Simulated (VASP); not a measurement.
# Be4AlFe (F-43m) in VASP: a series of runs

Be4AlFe is run at these levels: PBEsol; tasks: single point, relaxation of cell and atoms.

All numbers are computed with VASP 6.6.1; they aren't measurements. Logs are shortened: lines on timing, memory, paths and dates and some standing lists are left out, and cuts for length are marked.

### Step 1. The cell of the first run

Symmetry: F-43m, No. 216, cubic system. Conventional cell: a = 5.956 Å, b = 5.956 Å, c = 5.956 Å, α = 90.00°, β = 90.00°, γ = 90.00°. Within 2.7 Å of Be (site symmetry 3m) lie 6 Be at 2.08 to 2.14 Å and 3 Fe at 2.47 Å and 3 Al at 2.47 Å. Within 3.3 Å of Al (site symmetry -43m) lie 12 Be at 2.47 Å and 4 Fe at 2.58 Å. Within 3.3 Å of Fe (site symmetry -43m) lie 12 Be at 2.47 Å and 4 Al at 2.58 Å.

### Step 2. Single point, PBEsol, collinear spin, ferromagnetic start

File INCAR:

```
SYSTEM = Be4AlFe
PREC = Accurate
ENCUT = 520
EDIFF = 1E-7
ISMEAR = -1
SIGMA = 0.05
LREAL = .FALSE.
LASPH = .TRUE.
NELM = 150
ALGO = Normal
ISIF = 2
LWAVE = .FALSE.
LCHARG = .FALSE.
ISPIN = 2
MAGMOM = 0 0 0 0 0 3.5
LORBIT = 11
LMAXMIX = 4
GGA = PS
NBANDS = 22
```

File KPOINTS:

```
regular mesh
0
G
  7 7 7
  0 0 0
```

File POSCAR:

```
Be4AlFe
1.0
    0.0000000000      2.9777585023      2.9777585023
    2.9777585023      0.0000000000      2.9777585023
    2.9777585023      2.9777585023      0.0000000000
Be Al Fe
4 1 1
Direct
    0.8767798758      0.8767798758      0.3696603726
    0.8767798758      0.3696603726      0.8767798758
    0.3696603726      0.8767798758      0.8767798758
    0.8767798758      0.8767798758      0.8767798758
    0.5000000000      0.5000000000      0.5000000000
    0.2500000000      0.2500000000      0.2500000000
```

Potentials or basis: VASP PAW PBE potentials, release 64 (Be, Al, Fe).

Launch:

```sh
$ cat potpaw_PBE.64/Be/POTCAR potpaw_PBE.64/Al/POTCAR potpaw_PBE.64/Fe/POTCAR > POTCAR
$ mpirun -np 1 vasp_std > vasp.out
```

OUTCAR:

```text
SYSTEM = Be4AlFe
   PREC = Accurate
   ENCUT = 520
   EDIFF = 1E-7
   ISMEAR = -1
   LREAL = .FALSE.
   LASPH = .TRUE.
   NELM = 150
   ISIF = 2
   ISPIN = 2
   LORBIT = 11
   GGA = PS

 ion  position               nearest neighbor table
   1  0.877  0.877  0.370-   2 2.08   3 2.08   4 2.08   4 2.14   2 2.14   3 2.14   6 2.47   6 2.47
                             6 2.47   5 2.47   5 2.47   5 2.47
   2  0.877  0.370  0.877-   1 2.08   3 2.08   4 2.08   1 2.14   4 2.14   3 2.14   6 2.47   6 2.47
                             6 2.47   5 2.47   5 2.47   5 2.47
   3  0.370  0.877  0.877-   1 2.08   2 2.08   4 2.08   4 2.14   1 2.14   2 2.14   6 2.47   6 2.47
                             6 2.47   5 2.47   5 2.47   5 2.47
   4  0.877  0.877  0.877-   1 2.08   2 2.08   3 2.08   1 2.14   2 2.14   3 2.14   6 2.47   6 2.47
                             6 2.47   5 2.47   5 2.47   5 2.47
   5  0.500  0.500  0.500-   1 2.47   2 2.47   3 2.47   4 2.47   4 2.47   4 2.47   1 2.47   3 2.47
                             3 2.47   1 2.47   2 2.47   2 2.47   6 2.58   6 2.58   6 2.58   6 2.58
   6  0.250  0.250  0.250-   1 2.47   2 2.47   1 2.47   3 2.47   2 2.47   3 2.47   4 2.47   4 2.47
                             4 2.47   1 2.47   2 2.47   3 2.47   5 2.58   5 2.58   5 2.58   5 2.58

  LATTYP: Found a face centered cubic cell.
 ALAT       =     5.9555170046

  Lattice vectors:

 A1 = (   0.0000000000,   2.9777585023,   2.9777585023)
 A2 = (   2.9777585023,   0.0000000000,   2.9777585023)
 A3 = (   2.9777585023,   2.9777585023,   0.0000000000)

Analysis of symmetry for initial positions (statically):
=====================================================================
 Subroutine PRICEL returns:
 Original cell was already a primitive cell.

 Routine SETGRP: Setting up the symmetry group for a
 face centered cubic supercell.

 Subroutine GETGRP returns: Found 24 space group operations
 (whereof 24 operations were pure point group operations)
 out of a pool of 48 trial point group operations.

The static configuration has the point symmetry T_d .

Analysis of symmetry for dynamics (positions and initial velocities):
=====================================================================
 Subroutine PRICEL returns:
 Original cell was already a primitive cell.

 Routine SETGRP: Setting up the symmetry group for a
 face centered cubic supercell.

 Subroutine GETGRP returns: Found 24 space group operations
 (whereof 24 operations were pure point group operations)
 out of a pool of 48 trial point group operations.

The dynamic configuration has the point symmetry T_d .

Analysis of structural, dynamic, and magnetic symmetry:
=====================================================================
 Subroutine PRICEL returns:
 Original cell was already a primitive cell.

 Routine SETGRP: Setting up the symmetry group for a
 face centered cubic supercell.

 Subroutine GETGRP returns: Found 24 space group operations
 (whereof 24 operations were pure point group operations)
 out of a pool of 48 trial point group operations.

The overall configuration has the point symmetry T_d .

 Subroutine INISYM returns: Found 24 space group operations
 (whereof 24 operations are pure point group operations),
 and found     1 'primitive' translations

----------------------------------------------------------------------------------------

                                     Primitive cell

  volume of cell :      52.8078

  direct lattice vectors                    reciprocal lattice vectors
     0.000000000  2.977758502  2.977758502    -0.167911535  0.167911535  0.167911535
     2.977758502  0.000000000  2.977758502     0.167911535 -0.167911535  0.167911535
     2.977758502  2.977758502  0.000000000     0.167911535  0.167911535 -0.167911535

  length of vectors
     4.211186459  4.211186459  4.211186459     0.290831309  0.290831309  0.290831309

  position of ions in fractional coordinates (direct lattice)
     0.876779876  0.876779876  0.369660373
     0.876779876  0.369660373  0.876779876
     0.369660373  0.876779876  0.876779876
     0.876779876  0.876779876  0.876779876
     0.500000000  0.500000000  0.500000000
     0.250000000  0.250000000  0.250000000

  ion indices of the primitive-cell ions
   primitive index   ion index
                 1           1
                 2           2
                 3           3
                 4           4
                 5           5
                 6           6

----------------------------------------------------------------------------------------

 KPOINTS: regular mesh

Automatic generation of k-mesh.
 Grid dimensions read from file:
 generate k-points for:    7    7    7

 Generating k-lattice:

  Cartesian coordinates                     Fractional coordinates (reciprocal lattice)
    -0.023987362  0.023987362  0.023987362     0.142857143  0.000000000  0.000000000
     0.023987362 -0.023987362  0.023987362     0.000000000  0.142857143  0.000000000
     0.023987362  0.023987362 -0.023987362     0.000000000  0.000000000  0.142857143

  Length of vectors
     0.041547330  0.041547330  0.041547330

  Shift w.r.t. Gamma in fractional coordinates (k-lattice)
     0.000000000  0.000000000  0.000000000

 Subroutine IBZKPT returns following result:
 ===========================================

 Found     20 irreducible k-points:

 Following reciprocal coordinates:
            Coordinates               Weight
  0.000000  0.000000  0.000000      1.000000
  0.142857  0.000000  0.000000      8.000000
  0.285714  0.000000  0.000000      8.000000
  0.428571  0.000000  0.000000      8.000000
  0.142857  0.142857  0.000000      6.000000
  0.285714  0.142857  0.000000     24.000000
[... 12 lines left out ...]
 -0.428571  0.428571  0.142857     24.000000
 -0.285714  0.428571  0.142857     24.000000
   k-points           NKPTS =     20   k-points in BZ     NKDIM =     20   number of bands    NBANDS=     22
   number of dos      NEDOS =    301   number of ions     NIONS =      6
   total plane-waves  NPLWV =  32768
   dimension x,y,z NGX =    32 NGY =   32 NGZ =   32
   dimension x,y,z NGXF=    64 NGYF=   64 NGZF=   64
   ions per type =               4   1   1
   NGX,Y,Z   is equivalent  to a cutoff of  12.63, 12.63, 12.63 a.u.
   NGXF,Y,Z  is equivalent  to a cutoff of  25.27, 25.27, 25.27 a.u.
 SYSTEM =  Be4AlFe
   PREC   = accura    normal or accurate (medium, high low for compatibility)
   ISTART =      0    job   : 0-new  1-cont  2-samecut
   ICHARG =      2    charge: 1-file 2-atom 10-const
   ISPIN  =      2    spin polarized calculation?
   LNONCOLLINEAR =      F non collinear calculations
   LSORBIT =      F    spin-orbit coupling
   LASPH  =      T    aspherical Exc in radial PAW
   ENCUT  =  520.0 eV  38.22 Ry    6.18 a.u.   7.83  7.83  7.83*2*pi/ulx,y,z
   NELM   =    150;   NELMIN=  2; NELMDL= -5     # of ELM steps
   EDIFF  = 0.1E-06   stopping-criterion for ELM
   LREAL  =      F    real-space projection
   EDIFFG = 0.1E-05   stopping-criterion for IOM
   NSW    =      0    number of steps for IOM
   IBRION =     -1    ionic relax: 0-MD 1-quasi-New 2-CG
   NFREE  =      0    steps in history (QN), initial steepest desc. (CG)
   ISIF   =      2    stress and relaxation
   ISYM   =      2    0-nonsym 1-usesym 2-fastsym
   POTIM  = 0.5000    time-step for ionic-motion
   TEBEG  =    0.0;   TEEND  =   0.0 temperature during run
   PSTRESS=    0.0 pullay stress
   NELECT =      19.0000    total number of electrons
   NUPDOWN=      -1.0000    fix difference up-down
   EMIN   =  10.00;   EMAX   =-10.00  energy-range for DOS
   EFERMI =   0.00;   METHOD = LEGACY
   ISMEAR =    -1;   SIGMA  =   0.05  broadening in eV -4-tet -1-fermi 0-gaus
   EFERMI_NEDOS =   21; number of points for ismear=-14 and -15
   IALGO  =     38    algorithm
   IMIX   =      4    mixing-type and parameters
     AMIX     =   0.40;   BMIX     =  1.00
     AMIX_MAG =   1.60;   BMIX_MAG =  1.00
  volume/ion in A,a.u.               =       8.80        59.39
  Fermi-wavevector in a.u.,A,eV,Ry     =   1.164376  2.200351 18.446389  1.355771
  Thomas-Fermi vector in A             =   2.300915
   LORBIT       =     11    0 simple, 1 ext, 2 COOP (PROOUT), +10 PAW based schemes
   GGA     = PS    functional components
   LHFCALC =     F    Hartree Fock is set to
   AEXX    =    0.0000 exact exchange contribution
   IVDW    =     0    specifies the selected vdW correction
   LEPSILON=     F    determine dielectric tensor
   LRPA    =     F    only Hartree local field effects (RPA)
 spin polarized calculation
  energy-cutoff  :      520.00
  volume of cell :       52.81
 maximum number of plane-waves:      1436
   NGX = 15   NGY = 15   NGZ = 15

 number of electron      18.9999992 magnetization       0.7960176

 Free energy of the ion-electron system (eV)
  ---------------------------------------------------
  ext. energy  EPLUGINS =         0.00000000
  ---------------------------------------------------
  free energy    TOTEN  =       -30.49970583 eV

  energy without entropy =      -30.47049151  energy(sigma->0) =      -30.48509867

 E-fermi :   7.1548     XC(G=0): -11.5131

 val. band max:        7.1525044933   @ k =  -0.4286   0.2857   0.1429
 cond. band min:       7.1622514204   @ k =   0.4286   0.1429   0.0000
 fundamental gap:      0.0097469271
 Fermi energy:         7.1547631033

 spin component 1

 k-point     1 :       0.0000    0.0000    0.0000
  band No.  band energies     occupation
      1      -3.4559      1.00000
      2       3.9394      1.00000
      3       3.9547      1.00000
      4       3.9547      1.00000
      5       3.9547      1.00000
      6       5.1371      1.00000
[... 13 lines left out ...]
     20      17.1950      0.00000
     21      22.5846      0.00000

 k-point     2 :       0.1429    0.0000    0.0000
  band No.  band energies     occupation
      1      -3.2389      1.00000
      2       3.0688      1.00000
      3       3.9879      1.00000
      4       3.9879      1.00000
      5       4.1164      1.00000
      6       5.1346      1.00000
[... 424 lines left out ...]
 k-point    20 :      -0.2857    0.4286    0.1429
  band No.  band energies     occupation
      1      -0.0037      1.00000
      2       0.5533      1.00000
      3       0.7932      1.00000
      4       2.1253      1.00000
      5       4.7579      1.00000
      6       5.7233      1.00000
[... 13 lines left out ...]
     20      18.8561      0.00000
     21      19.4878      0.00000
 Fermi energy:         7.1547631033

 spin component 2

 k-point     1 :       0.0000    0.0000    0.0000
  band No.  band energies     occupation
      1      -3.4096      1.00000
      2       4.0143      1.00000
      3       4.1494      1.00000
      4       4.1494      1.00000
      5       4.1494      1.00000
      6       5.5776      1.00000
[... 13 lines left out ...]
     20      17.3784      0.00000
     21      22.5737      0.00000

 k-point     2 :       0.1429    0.0000    0.0000
  band No.  band energies     occupation
      1      -3.1928      1.00000
      2       3.1739      1.00000
      3       4.1827      1.00000
      4       4.1827      1.00000
      5       4.2166      1.00000
      6       5.5572      1.00000
[... 424 lines left out ...]
 k-point    20 :      -0.2857    0.4286    0.1429
  band No.  band energies     occupation
      1       0.0441      1.00000
      2       0.6021      1.00000
      3       0.8541      1.00000
      4       2.1944      1.00000
      5       4.9600      1.00000
      6       6.1527      1.00000
[... 13 lines left out ...]
     20      18.9415      0.00000
     21      19.5314      0.00000
 [bands above 21 left out]

------------------------ aborting loop because EDIFF is reached ----------------------------------------

  FORCE on cell =-STRESS in cart. coord.  units (eV):
  Direction    XX          YY          ZZ          XY          YZ          ZX
  --------------------------------------------------------------------------------------
  -------------------------------------------------------------------------------------
  Total        0.1349798      0.1349798      0.1349798     -0.0000000     -0.0000000      0.0000000
  in kB        4.0952535      4.0952535      4.0952535     -0.0000000     -0.0000000      0.0000000
  external PRESSURE =       4.0952535 kB  Pullay stress =       0.0000000 kB

 VOLUME and BASIS-vectors are now :
 -----------------------------------------------------------------------------
  energy-cutoff  :      520.00
  volume of cell :       52.81
      direct lattice vectors                 reciprocal lattice vectors
     0.000000000  2.977758502  2.977758502    -0.167911535  0.167911535  0.167911535
     2.977758502  0.000000000  2.977758502     0.167911535 -0.167911535  0.167911535
     2.977758502  2.977758502  0.000000000     0.167911535  0.167911535 -0.167911535

 POSITION                                       TOTAL-FORCE (eV/Angst)
 -----------------------------------------------------------------------------------
      3.71160      3.71160      5.22168         0.004091      0.004091     -0.004091
      3.71160      5.22168      3.71160         0.004091     -0.004091      0.004091
      5.22168      3.71160      3.71160        -0.004091      0.004091      0.004091
      5.22168      5.22168      5.22168        -0.004091     -0.004091     -0.004091
      2.97776      2.97776      2.97776         0.000000     -0.000000     -0.000000
      1.48888      1.48888      1.48888        -0.000000     -0.000000     -0.000000
 -----------------------------------------------------------------------------------
    total drift:                               -0.000000     -0.000000     -0.000000

  FREE ENERGIE OF THE ION-ELECTRON SYSTEM (eV)
  ---------------------------------------------------
  free  energy   TOTEN  =       -30.4997058328 eV

  energy  without entropy=      -30.4704915143  energy(sigma->0) =      -30.48509867

 total charge

# of ion       s       p       d       tot
------------------------------------------
    1        0.440   0.830   0.000   1.271
    2        0.440   0.830   0.000   1.271
    3        0.440   0.830   0.000   1.271
    4        0.440   0.830   0.000   1.271
    5        0.366   0.444   0.000   0.810
    6        0.425   0.569   6.417   7.412
--------------------------------------------------
tot          2.552   4.335   6.417  13.304

 magnetization (x)

# of ion       s       p       d       tot
------------------------------------------
    1       -0.001   0.006   0.000   0.005
    2       -0.001   0.006   0.000   0.005
    3       -0.001   0.006   0.000   0.005
    4       -0.001   0.006   0.000   0.005
    5       -0.003  -0.001   0.000  -0.004
    6        0.004   0.030   0.697   0.731
--------------------------------------------------
tot         -0.002   0.054   0.697   0.748
```

Wall time 42 s (1 thread of Intel Xeon 6975P-C, shared host); peak memory 0.22 GiB.

What came out:

- Free energy: -30.4997 eV
- Pressure: 0.4 GPa
- Largest force: 0.007 eV/Å
- Net moment: 0.80 μB per cell
- Site moments: Be +0.01; Al -0.00; Fe +0.73 μB
- Valence electrons inside the program's atomic spheres: Be 1.27; Al 0.81; Fe 7.41

Forces in eV/Å, atoms in the order of the input:
```
Be   0.004  0.004 -0.004
Be   0.004 -0.004  0.004
Be  -0.004  0.004  0.004
Be  -0.004 -0.004 -0.004
Al   0.000  0.000  0.000
Fe   0.000  0.000  0.000
```

Levels at points of the mesh, in eV from the Fermi level:
Spin up:
| k point | band 8 | band 9 | band 10 | band 11 | band 12 | band 13 |
| --- | --- | --- | --- | --- | --- | --- |
| (0.00, 0.00, 0.00) | 0.11 | 0.11 | 0.11 | 3.17 | 3.50 | 3.50 |
Spin down:
| k point | band 7 | band 8 | band 9 | band 10 | band 11 | band 12 |
| --- | --- | --- | --- | --- | --- | --- |
| (0.00, 0.00, 0.00) | -1.58 | 0.37 | 0.37 | 0.37 | 3.27 | 3.77 |

Caveat: the PAW data sets were made with another functional, which shifts forces and pressure a little.

### Step 3. Relaxation of cell and atoms, PBEsol, collinear spin, ferromagnetic start

This run uses another cell than the first one, of 8.87 Å³/atom, 1.008 times its volume.

File INCAR:

```
PREC     = Accurate       # precision mode
ENCUT    = 600            # plane-wave cutoff, eV
EDIFF    = 1E-6           # SCF threshold, eV
ISMEAR   = -1             # smearing method
SIGMA    = 0.05           # smearing width, eV
LREAL    = False          # projectors in reciprocal space
LASPH    = True           # aspherical terms in the spheres
NELM     = 150            # most SCF steps
ALGO     = Normal         # electronic algorithm
ISIF     = 3              # what is computed and relaxed
LWAVE    = False          # write WAVECAR
LCHARG   = False          # write CHGCAR
ISPIN    = 2              # spin polarisation
MAGMOM   = 0 0 0 0 0 3.5  # initial moments
LORBIT   = 11             # projections on sites
LMAXMIX  = 4              # l up to which the mixer works
GGA      = PS             # functional
IBRION   = 2              # ionic algorithm
NSW      = 60             # ionic steps
EDIFFG   = -0.01          # ionic threshold
```

File KPOINTS:

```
Automatic mesh
0
Gamma
  7 7 7
```

File POSCAR:

```
Be4AlFe
1.0
    0.0000000000      2.9852792200      2.9852792200
    2.9852792200      0.0000000000      2.9852792200
    2.9852792200      2.9852792200      0.0000000000
Be Al Fe
4 1 1
Direct
    0.8769079000      0.8769079000      0.3692763100
    0.8769079000      0.3692763100      0.8769079000
    0.3692763100      0.8769079000      0.8769079000
    0.8769079000      0.8769079000      0.8769079000
    0.5000000000      0.5000000000      0.5000000000
    0.2500000000      0.2500000000      0.2500000000
```

Potentials or basis: VASP PAW PBE potentials, release 64 (Be, Al, Fe).

Launch:

```sh
$ cat potpaw_PBE.64/Be/POTCAR potpaw_PBE.64/Al/POTCAR potpaw_PBE.64/Fe/POTCAR > POTCAR
$ mpirun -np 1 vasp_std > vasp.out
```

Run time: 87 s. Hardware: 1 thread of Intel Xeon 6975P-C, shared host; peak memory 0.26 GiB.

It converged, with:

| Quantity | Value |
| --- | --- |
| Free energy | -30.4997 eV |
| Relaxed volume | 8.82 Å³/atom |
| Relaxed cell | a = 4.214 Å, b = 4.214 Å, c = 4.214 Å, α = 60.00°, β = 60.00°, γ = 60.00° |
| Space group after relaxing (to 0.05 Å) | F-43m (No. 216) |
| Energy gained by relaxing | 0.1 meV/atom |
| Ionic steps | 2 |
| Pressure after relaxing | 0.0 GPa |
| Largest force after relaxing | 0.006 eV/Å |
| Net moment | 0.80 μB per cell |
| Site moments | Be +0.01; Al -0.00; Fe +0.73 μB |
| Valence electrons inside the program's atomic spheres | Be 1.27; Al 0.81; Fe 7.41 |

Forces on the atoms (eV/Å):
```
Be  -0.004 -0.004  0.004
Be  -0.004  0.004 -0.004
Be   0.004 -0.004 -0.004
Be   0.004  0.004  0.004
Al   0.000  0.000  0.000
Fe   0.000  0.000  0.000
```

The path:
| step | energy change (eV) | largest force (eV/Å) | pressure (GPa) | volume (Å³) |
| --- | --- | --- | --- | --- |
| 1 | 0.0000 | 0.0377 | -0.72 | 53.21 |
| 2 | -0.0009 | 0.0063 | 0.05 | 52.90 |

Final structure:
```xyz
6
Lattice="0.0000 2.9796 2.9796 2.9796 0.0000 2.9796 2.9796 2.9796 0.0000" Properties=species:S:1:pos:R:3 pbc="T T T"
Be    3.7142    3.7142    5.2246
Be    3.7142    5.2246    3.7142
Be    5.2246    3.7142    3.7142
Be    5.2246    5.2246    5.2246
Al    2.9796    2.9796    2.9796
Fe    1.4898    1.4898    1.4898
```

Levels at points of the mesh, in eV from the Fermi level:
Spin up:
```
           k point  band 7  band 8  band 9  band 10  band 11  band 12  band 13  band 14
(0.00, 0.00, 0.00)   -2.01    0.11    0.11     0.11     3.16     3.50     3.50     3.50
```
Spin down:
| k point | band 5 | band 6 | band 7 | band 8 | band 9 | band 10 | band 11 | band 12 | band 13 | band 14 |
| --- | --- | --- | --- | --- | --- | --- | --- | --- | --- | --- |
| (0.00, 0.00, 0.00) | -3.00 | -1.57 | -1.57 | 0.37 | 0.37 | 0.37 | 3.26 | 3.76 | 3.76 | 3.76 |

Caveat: the PAW data sets were made with another functional, which shifts forces and pressure a little.
